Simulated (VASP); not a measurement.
# BaB6 (P1) in VASP: further runs

The runs below take BaB6 through single point, with PBEsol.

Everything below comes from runs of VASP 6.6.1. Logs are shortened: lines on timing, memory, paths and dates and some standing lists are left out, and cuts for length are marked.

### 1 The cell of the first run

The typed cell holds 7 atoms: a = 4.268 Å, b = 4.268 Å, c = 4.268 Å, α = 90.00°, β = 90.00°, γ = 90.00°.

### 2 Single point, PBEsol

File INCAR:

```
SYSTEM = BaB6
  PREC = Accurate
  ENCUT = 420
  EDIFF = 1E-6
  ISMEAR = -1
  SIGMA = 0.1
  LREAL = .False.
  LASPH = .True.
  NELM = 120
  ALGO = Normal
  ISIF = 2
  LWAVE = .False.
  LCHARG = .False.
  GGA = PS
  NBANDS = 23
  GGA_COMPAT = .False.
```

File KPOINTS:

```
Automatic mesh
0
Gamma
  2 2 2
  0 0 0
```

File POSCAR:

```
BaB6
1.0
    4.2680000000      0.0000000000      0.0000000000
    0.0000000000      4.2680000000      0.0000000000
    0.0000000000      0.0000000000      4.2680000000
Ba B
1 6
Direct
   -0.0095452202      0.0392820993     -0.0108395033
    0.2186672915      0.4800000000      0.5382460169
    0.5005063261      0.1846180881      0.4833650422
    0.8209088566      0.4574158857      0.5158769916
    0.5215320993      0.7734402530      0.5383687910
    0.5601932990      0.4989320525      0.2355372540
    0.5224507966      0.4920189784      0.8429978913
```

Potentials or basis: VASP PAW PBE potentials, release 64 (Ba_sv, B).

On the command line:

```console
cat potpaw_PBE.64/Ba_sv/POTCAR potpaw_PBE.64/B/POTCAR > POTCAR
mpirun -np 1 vasp_std > vasp.out
```

OUTCAR:

```text
SYSTEM = BaB6
   PREC = Accurate
   ENCUT = 420
   EDIFF = 1E-6
   ISMEAR = -1
   LREAL = .False.
   LASPH = .True.
   NELM = 120
   ISIF = 2
   GGA = PS

 ion  position               nearest neighbor table
   1  0.990  0.039  0.989-   4 2.79   7 2.85   2 2.86   6 2.89   4 2.96   5 3.00   3 3.03   7 3.05
                             3 3.07   3 3.09   3 3.13   6 3.13   7 3.14   2 3.16   5 3.18   2 3.22
   2  0.219  0.480  0.538-   4 1.70   3 1.76   5 1.80   7 1.84   6 1.95   1 2.86   1 3.16   1 3.22

   3  0.501  0.185  0.483-   6 1.73   2 1.76   5 1.77   4 1.80   7 2.02   1 3.03   1 3.07   1 3.09
                             1 3.13
   4  0.821  0.457  0.516-   6 1.64   2 1.70   3 1.80   5 1.86   7 1.90   1 2.79   1 2.96   1 3.28
                             1 3.43
   5  0.522  0.773  0.538-   6 1.75   7 1.77   3 1.77   2 1.80   4 1.86   1 3.00   1 3.18   1 3.28
                             1 3.45
   6  0.560  0.499  0.236-   4 1.64   7 1.68   3 1.73   5 1.75   2 1.95   1 2.89   1 3.13   1 3.30

   7  0.522  0.492  0.843-   6 1.68   5 1.77   2 1.84   4 1.90   3 2.02   1 2.85   1 3.05   1 3.14
                             1 3.32

  LATTYP: Found a simple cubic cell.
 ALAT       =     4.2680000000

  Lattice vectors:

 A1 = (   4.2680000000,   0.0000000000,   0.0000000000)
 A2 = (   0.0000000000,   4.2680000000,   0.0000000000)
 A3 = (   0.0000000000,   0.0000000000,   4.2680000000)

Analysis of symmetry for initial positions (statically):
=====================================================================
 Subroutine PRICEL returns:
 Original cell was already a primitive cell.

 Routine SETGRP: Setting up the symmetry group for a
 simple cubic supercell.

 Subroutine GETGRP returns: Found  1 space group operations
 (whereof  1 operations were pure point group operations)
 out of a pool of 48 trial point group operations.

The static configuration has the point symmetry C_1 .

Analysis of symmetry for dynamics (positions and initial velocities):
=====================================================================
 Subroutine PRICEL returns:
 Original cell was already a primitive cell.

 Routine SETGRP: Setting up the symmetry group for a
 simple cubic supercell.

 Subroutine GETGRP returns: Found  1 space group operations
 (whereof  1 operations were pure point group operations)
 out of a pool of 48 trial point group operations.

The dynamic configuration has the point symmetry C_1 .

 Subroutine INISYM returns: Found  1 space group operations
 (whereof  1 operations are pure point group operations),
 and found     1 'primitive' translations

----------------------------------------------------------------------------------------

                                     Primitive cell

  volume of cell :      77.7451

  direct lattice vectors                    reciprocal lattice vectors
     4.268000000  0.000000000  0.000000000     0.234301781  0.000000000  0.000000000
     0.000000000  4.268000000  0.000000000     0.000000000  0.234301781  0.000000000
     0.000000000  0.000000000  4.268000000     0.000000000  0.000000000  0.234301781

  length of vectors
     4.268000000  4.268000000  4.268000000     0.234301781  0.234301781  0.234301781

  position of ions in fractional coordinates (direct lattice)
     0.990454780  0.039282099  0.989160497
     0.218667291  0.480000000  0.538246017
     0.500506326  0.184618088  0.483365042
     0.820908857  0.457415886  0.515876992
     0.521532099  0.773440253  0.538368791
     0.560193299  0.498932053  0.235537254
     0.522450797  0.492018978  0.842997891

  ion indices of the primitive-cell ions
   primitive index   ion index
                 1           1
                 2           2
                 3           3
                 4           4
                 5           5
                 6           6
                 7           7

----------------------------------------------------------------------------------------

 KPOINTS: Automatic mesh

Automatic generation of k-mesh.
 Grid dimensions read from file:
 generate k-points for:    2    2    2

 Generating k-lattice:

  Cartesian coordinates                     Fractional coordinates (reciprocal lattice)
     0.117150890  0.000000000  0.000000000     0.500000000  0.000000000  0.000000000
     0.000000000  0.117150890  0.000000000     0.000000000  0.500000000  0.000000000
     0.000000000  0.000000000  0.117150890     0.000000000  0.000000000  0.500000000

  Length of vectors
     0.117150890  0.117150890  0.117150890

  Shift w.r.t. Gamma in fractional coordinates (k-lattice)
     0.000000000  0.000000000  0.000000000

 Subroutine IBZKPT returns following result:
 ===========================================

 Found      8 irreducible k-points:

 Following reciprocal coordinates:
            Coordinates               Weight
  0.000000  0.000000  0.000000      1.000000
  0.500000  0.000000  0.000000      1.000000
  0.000000  0.500000  0.000000      1.000000
  0.000000  0.000000  0.500000      1.000000
  0.500000  0.500000  0.000000      1.000000
  0.000000  0.500000  0.500000      1.000000
  0.500000  0.000000  0.500000      1.000000
  0.500000  0.500000  0.500000      1.000000
   k-points           NKPTS =      8   k-points in BZ     NKDIM =      8   number of bands    NBANDS=     23
   number of dos      NEDOS =    301   number of ions     NIONS =      7
   total plane-waves  NPLWV =  27000
   dimension x,y,z NGX =    30 NGY =   30 NGZ =   30
   dimension x,y,z NGXF=    60 NGYF=   60 NGZF=   60
   ions per type =               1   6
   NGX,Y,Z   is equivalent  to a cutoff of  11.69, 11.69, 11.69 a.u.
   NGXF,Y,Z  is equivalent  to a cutoff of  23.37, 23.37, 23.37 a.u.
 SYSTEM =  BaB6
   PREC   = accura    normal or accurate (medium, high low for compatibility)
   ISTART =      0    job   : 0-new  1-cont  2-samecut
   ICHARG =      2    charge: 1-file 2-atom 10-const
   ISPIN  =      1    spin polarized calculation?
   LNONCOLLINEAR =      F non collinear calculations
   LSORBIT =      F    spin-orbit coupling
   LASPH  =      T    aspherical Exc in radial PAW
   ENCUT  =  420.0 eV  30.87 Ry    5.56 a.u.   7.13  7.13  7.13*2*pi/ulx,y,z
   NELM   =    120;   NELMIN=  2; NELMDL= -5     # of ELM steps
   EDIFF  = 0.1E-05   stopping-criterion for ELM
   LREAL  =      F    real-space projection
   EDIFFG = 0.1E-04   stopping-criterion for IOM
   NSW    =      0    number of steps for IOM
   IBRION =     -1    ionic relax: 0-MD 1-quasi-New 2-CG
   NFREE  =      0    steps in history (QN), initial steepest desc. (CG)
   ISIF   =      2    stress and relaxation
   ISYM   =      2    0-nonsym 1-usesym 2-fastsym
   POTIM  = 0.5000    time-step for ionic-motion
   TEBEG  =    0.0;   TEEND  =   0.0 temperature during run
   PSTRESS=    0.0 pullay stress
   NELECT =      28.0000    total number of electrons
   NUPDOWN=      -1.0000    fix difference up-down
   EMIN   =  10.00;   EMAX   =-10.00  energy-range for DOS
   EFERMI =   0.00;   METHOD = LEGACY
   ISMEAR =    -1;   SIGMA  =   0.10  broadening in eV -4-tet -1-fermi 0-gaus
   EFERMI_NEDOS =   21; number of points for ismear=-14 and -15
   IALGO  =     38    algorithm
   IMIX   =      4    mixing-type and parameters
     AMIX     =   0.40;   BMIX     =  1.00
     AMIX_MAG =   1.60;   BMIX_MAG =  1.00
  volume/ion in A,a.u.               =      11.11        74.95
  Fermi-wavevector in a.u.,A,eV,Ry     =   1.164760  2.201077 18.458558  1.356666
  Thomas-Fermi vector in A             =   2.301294
   LORBIT       =      0    0 simple, 1 ext, 2 COOP (PROOUT), +10 PAW based schemes
   GGA     = PS    functional components
   LHFCALC =     F    Hartree Fock is set to
   AEXX    =    0.0000 exact exchange contribution
   IVDW    =     0    specifies the selected vdW correction
   LEPSILON=     F    determine dielectric tensor
   LRPA    =     F    only Hartree local field effects (RPA)
 non-spin polarized calculation
  energy-cutoff  :      420.00
  volume of cell :       77.75
 maximum number of plane-waves:      1568
 NGX is ok and might be reduce to    30
   NGX = 15   NGY = 15   NGZ = 15

 number of electron      28.0000001 magnetization

 Free energy of the ion-electron system (eV)
  ---------------------------------------------------
  ext. energy  EPLUGINS =         0.00000000
  ---------------------------------------------------
  free energy    TOTEN  =       -45.14931039 eV

  energy without entropy =      -45.04671558  energy(sigma->0) =      -45.09801298

 E-fermi :   4.1877     XC(G=0): -10.8877

 val. band max:        4.1310745295   @ k =   0.0000   0.5000   0.0000
 cond. band min:       4.2182182814   @ k =   0.0000   0.0000   0.0000
 fundamental gap:      0.0871437519
 Fermi energy:         4.1876651422

 k-point     1 :       0.0000    0.0000    0.0000
  band No.  band energies     occupation
      1     -22.2370      2.00000
      2      -9.4437      2.00000
      3      -7.7093      2.00000
      4      -7.6526      2.00000
      5      -7.6088      2.00000
      6      -2.1663      2.00000
[... 15 lines left out ...]
     22      11.2080      0.00000
     23      11.5409      0.00000

 k-point     2 :       0.5000    0.0000    0.0000
  band No.  band energies     occupation
      1     -22.1977      2.00000
      2      -9.8748      2.00000
      3      -7.5852      2.00000
      4      -7.4949      2.00000
      5      -7.1478      2.00000
      6      -4.5632      2.00000
[... 15 lines left out ...]
     22      12.1031      0.00000
     23      12.6212      0.00000
[... 128 lines left out ...]
     22      12.4798      0.00000
     23      12.8588      0.00000

 k-point     8 :       0.5000    0.5000    0.5000
  band No.  band energies     occupation
      1     -22.1260      2.00000
      2      -8.6474      2.00000
      3      -8.1691      2.00000
      4      -8.1088      2.00000
      5      -8.0043      2.00000
      6      -4.3296      2.00000
[... 15 lines left out ...]
     22      11.4691      0.00000
     23      11.7104      0.00000

------------------------ aborting loop because EDIFF is reached ----------------------------------------

  FORCE on cell =-STRESS in cart. coord.  units (eV):
  Direction    XX          YY          ZZ          XY          YZ          ZX
  --------------------------------------------------------------------------------------
  -------------------------------------------------------------------------------------
  Total        0.0486929      0.0149324      0.6727365     -0.9279165     -1.7722983      1.7588836
  in kB        1.0034671      0.3077280     13.8638017    -19.1225701    -36.5236489     36.2471996
  external PRESSURE =       5.0583323 kB  Pullay stress =       0.0000000 kB

 VOLUME and BASIS-vectors are now :
 -----------------------------------------------------------------------------
  energy-cutoff  :      420.00
  volume of cell :       77.75
      direct lattice vectors                 reciprocal lattice vectors
     4.268000000  0.000000000  0.000000000     0.234301781  0.000000000  0.000000000
     0.000000000  4.268000000  0.000000000     0.000000000  0.234301781  0.000000000
     0.000000000  0.000000000  4.268000000     0.000000000  0.000000000  0.234301781

 POSITION                                       TOTAL-FORCE (eV/Angst)
 -----------------------------------------------------------------------------------
      4.22726      0.16766      4.22174         1.127760     -1.867925      1.071076
      0.93327      2.04864      2.29723         0.885413     -0.150781     -0.375183
      2.13616      0.78795      2.06300         0.633554     -0.775007      2.169810
      3.50364      1.95225      2.20176         0.046497      1.392494      1.170242
      2.22590      3.30104      2.29776        -0.401103      1.008660     -0.867507
      2.39091      2.12944      1.00527        -2.233126     -0.080475     -0.870010
      2.22982      2.09994      3.59792        -0.058995      0.473035     -2.298428
 -----------------------------------------------------------------------------------
    total drift:                               -0.000095      0.000057     -0.000089

  FREE ENERGIE OF THE ION-ELECTRON SYSTEM (eV)
  ---------------------------------------------------
  free  energy   TOTEN  =       -45.1493103875 eV

  energy  without entropy=      -45.0467155815  energy(sigma->0) =      -45.09801298
```

Wall time 14 s (1 thread of Intel Xeon 8481C, shared host); peak memory 0.16 GiB.

What came out:

| Item | Value |
| --- | --- |
| Free energy | -45.1493 eV |
| Pressure | 0.5 GPa |
| Largest force | 2.431 eV/Å |
| Band gap on the k mesh | zero (bands 14 and 15 overlap by 0.09 eV) |

Forces on the atoms (eV/Å):
```
Ba   1.128 -1.868  1.071
B    0.885 -0.151 -0.375
B    0.634 -0.775  2.170
B    0.046  1.392  1.170
B   -0.401  1.009 -0.868
B   -2.233 -0.080 -0.870
B   -0.059  0.473 -2.298
```

Levels at points of the mesh, in eV from the Fermi level:
```csv
k point,band 10,band 11,band 12,band 13,band 14,band 15,band 16,band 17,band 18,band 19
"(0.00, 0.00, 0.00)",-5.16,-5.02,-0.90,-0.27,0.03,1.92,1.97,2.73,3.79,4.01
"(0.50, 0.00, 0.00)",-4.59,-2.40,-1.93,-1.38,-0.09,0.13,2.77,3.72,4.71,5.26
"(0.00, 0.50, 0.00)",-4.87,-2.04,-1.39,-1.26,-0.44,-0.06,2.55,3.73,4.74,5.16
"(0.00, 0.00, 0.50)",-4.59,-2.05,-1.94,-1.73,-0.13,0.06,3.31,3.51,4.77,5.21
"(0.50, 0.50, 0.00)",-4.31,-2.70,-2.48,-1.37,-1.00,3.09,3.15,5.01,5.40,5.89
"(0.00, 0.50, 0.50)",-4.25,-2.89,-2.39,-1.66,-0.93,3.04,3.51,4.95,5.47,5.68
"(0.50, 0.00, 0.50)",-4.28,-2.98,-2.39,-1.86,-0.99,3.05,3.48,5.07,5.39,5.50
"(0.50, 0.50, 0.50)",-2.67,-2.33,-1.71,-0.78,-0.32,4.60,5.73,6.21,6.51,6.66
```

Caveat: the k points lie up to 0.74 Å⁻¹ apart; the PAW data sets were made with another functional, which shifts forces and pressure a little; spin-orbit coupling is left out, which moves the levels of the heavy elements.

### 3 Single point, PBEsol

File INCAR:

```
PREC     = Accurate       # precision mode
ENCUT    = 420            # plane-wave cutoff, eV
EDIFF    = 1E-6           # SCF threshold, eV
ISMEAR   = -1             # smearing method
SIGMA    = 0.1            # smearing width, eV
LREAL    = False          # projectors in reciprocal space
LASPH    = True           # aspherical terms in the spheres
NELM     = 120            # most SCF steps
ALGO     = Normal         # electronic algorithm
ISIF     = 2              # what is computed and relaxed
LWAVE    = False          # write WAVECAR
LCHARG   = False          # write CHGCAR
GGA      = PS             # functional
NBANDS   = 23             # bands
GGA_COMPAT= False
```

File KPOINTS:

```
regular mesh
0
Gamma
  2 2 2
```

File POSCAR:

```
BaB6
1.0
    4.2680000000      0.0000000000      0.0000000000
    0.0000000000      4.2680000000      0.0000000000
    0.0000000000      0.0000000000      4.2680000000
Ba B
1 6
Direct
   -0.0025292877      0.0283491097     -0.0076759606
    0.2277671040      0.5038835520      0.5330571696
    0.5066232427      0.1714189316      0.4626054358
    0.8254065136      0.4686731490      0.5275246017
    0.5208519213      0.7602577320      0.5036661200
    0.5254463449      0.4709531396      0.2241925961
    0.5045365511      0.5088059981      0.8446007498
```

Potentials or basis: VASP PAW PBE potentials, release 64 (Ba_sv, B).

On the command line:

```console
cat potpaw_PBE.64/Ba_sv/POTCAR potpaw_PBE.64/B/POTCAR > POTCAR
mpirun -np 1 vasp_std > vasp.out
```

Wall time 12 s (1 thread of Intel Xeon 8481C, shared host); peak memory 0.17 GiB.

It converged, with:

* Free energy: -45.1656 eV
* Pressure: 0.2 GPa
* Largest force: 3.136 eV/Å
* Band gap on the k mesh: zero (bands 14 and 15 overlap by 0.08 eV)

Forces on the atoms (eV/Å):
```
Ba   0.709 -1.654  0.568
B   -1.390 -1.703 -0.225
B    0.742 -0.690  2.171
B   -0.623  0.854 -0.102
B    0.393  2.665  0.626
B   -0.506  0.782  0.015
B    0.675 -0.253 -3.052
```

Stress tensor (GPa, compression positive):
```
-2.79  0.91  0.65
 0.91  2.94 -4.11
 0.65 -4.11  0.55
```

Levels at points of the mesh, in eV from the Fermi level:
```tsv
k point	band 11	band 12	band 13	band 14	band 15	band 16	band 17	band 18
(0.00, 0.00, 0.00)	-5.07	-0.85	-0.28	0.12	1.86	2.31	2.84	3.82
(0.50, 0.00, 0.00)	-2.19	-1.95	-1.08	-0.18	0.04	2.42	3.77	4.80
(0.00, 0.50, 0.00)	-1.82	-1.68	-1.16	-0.42	0.07	2.80	3.43	4.73
(0.00, 0.00, 0.50)	-2.31	-1.89	-1.66	-0.26	0.06	3.38	3.61	4.65
(0.50, 0.50, 0.00)	-2.71	-2.56	-1.29	-0.97	2.85	3.27	5.10	5.37
(0.00, 0.50, 0.50)	-3.03	-2.36	-1.92	-0.84	3.02	3.71	5.20	5.40
(0.50, 0.00, 0.50)	-2.94	-2.57	-1.54	-1.09	2.94	3.65	5.23	5.32
(0.50, 0.50, 0.50)	-2.43	-1.78	-0.73	-0.27	4.88	5.76	6.28	6.44
```

Caveat: the k points lie up to 0.74 Å⁻¹ apart; the PAW data sets were made with another functional, which shifts forces and pressure a little; spin-orbit coupling is left out, which moves the levels of the heavy elements.

The gap in the log of VASP goes by the Fermi energy; the results here count the filled bands.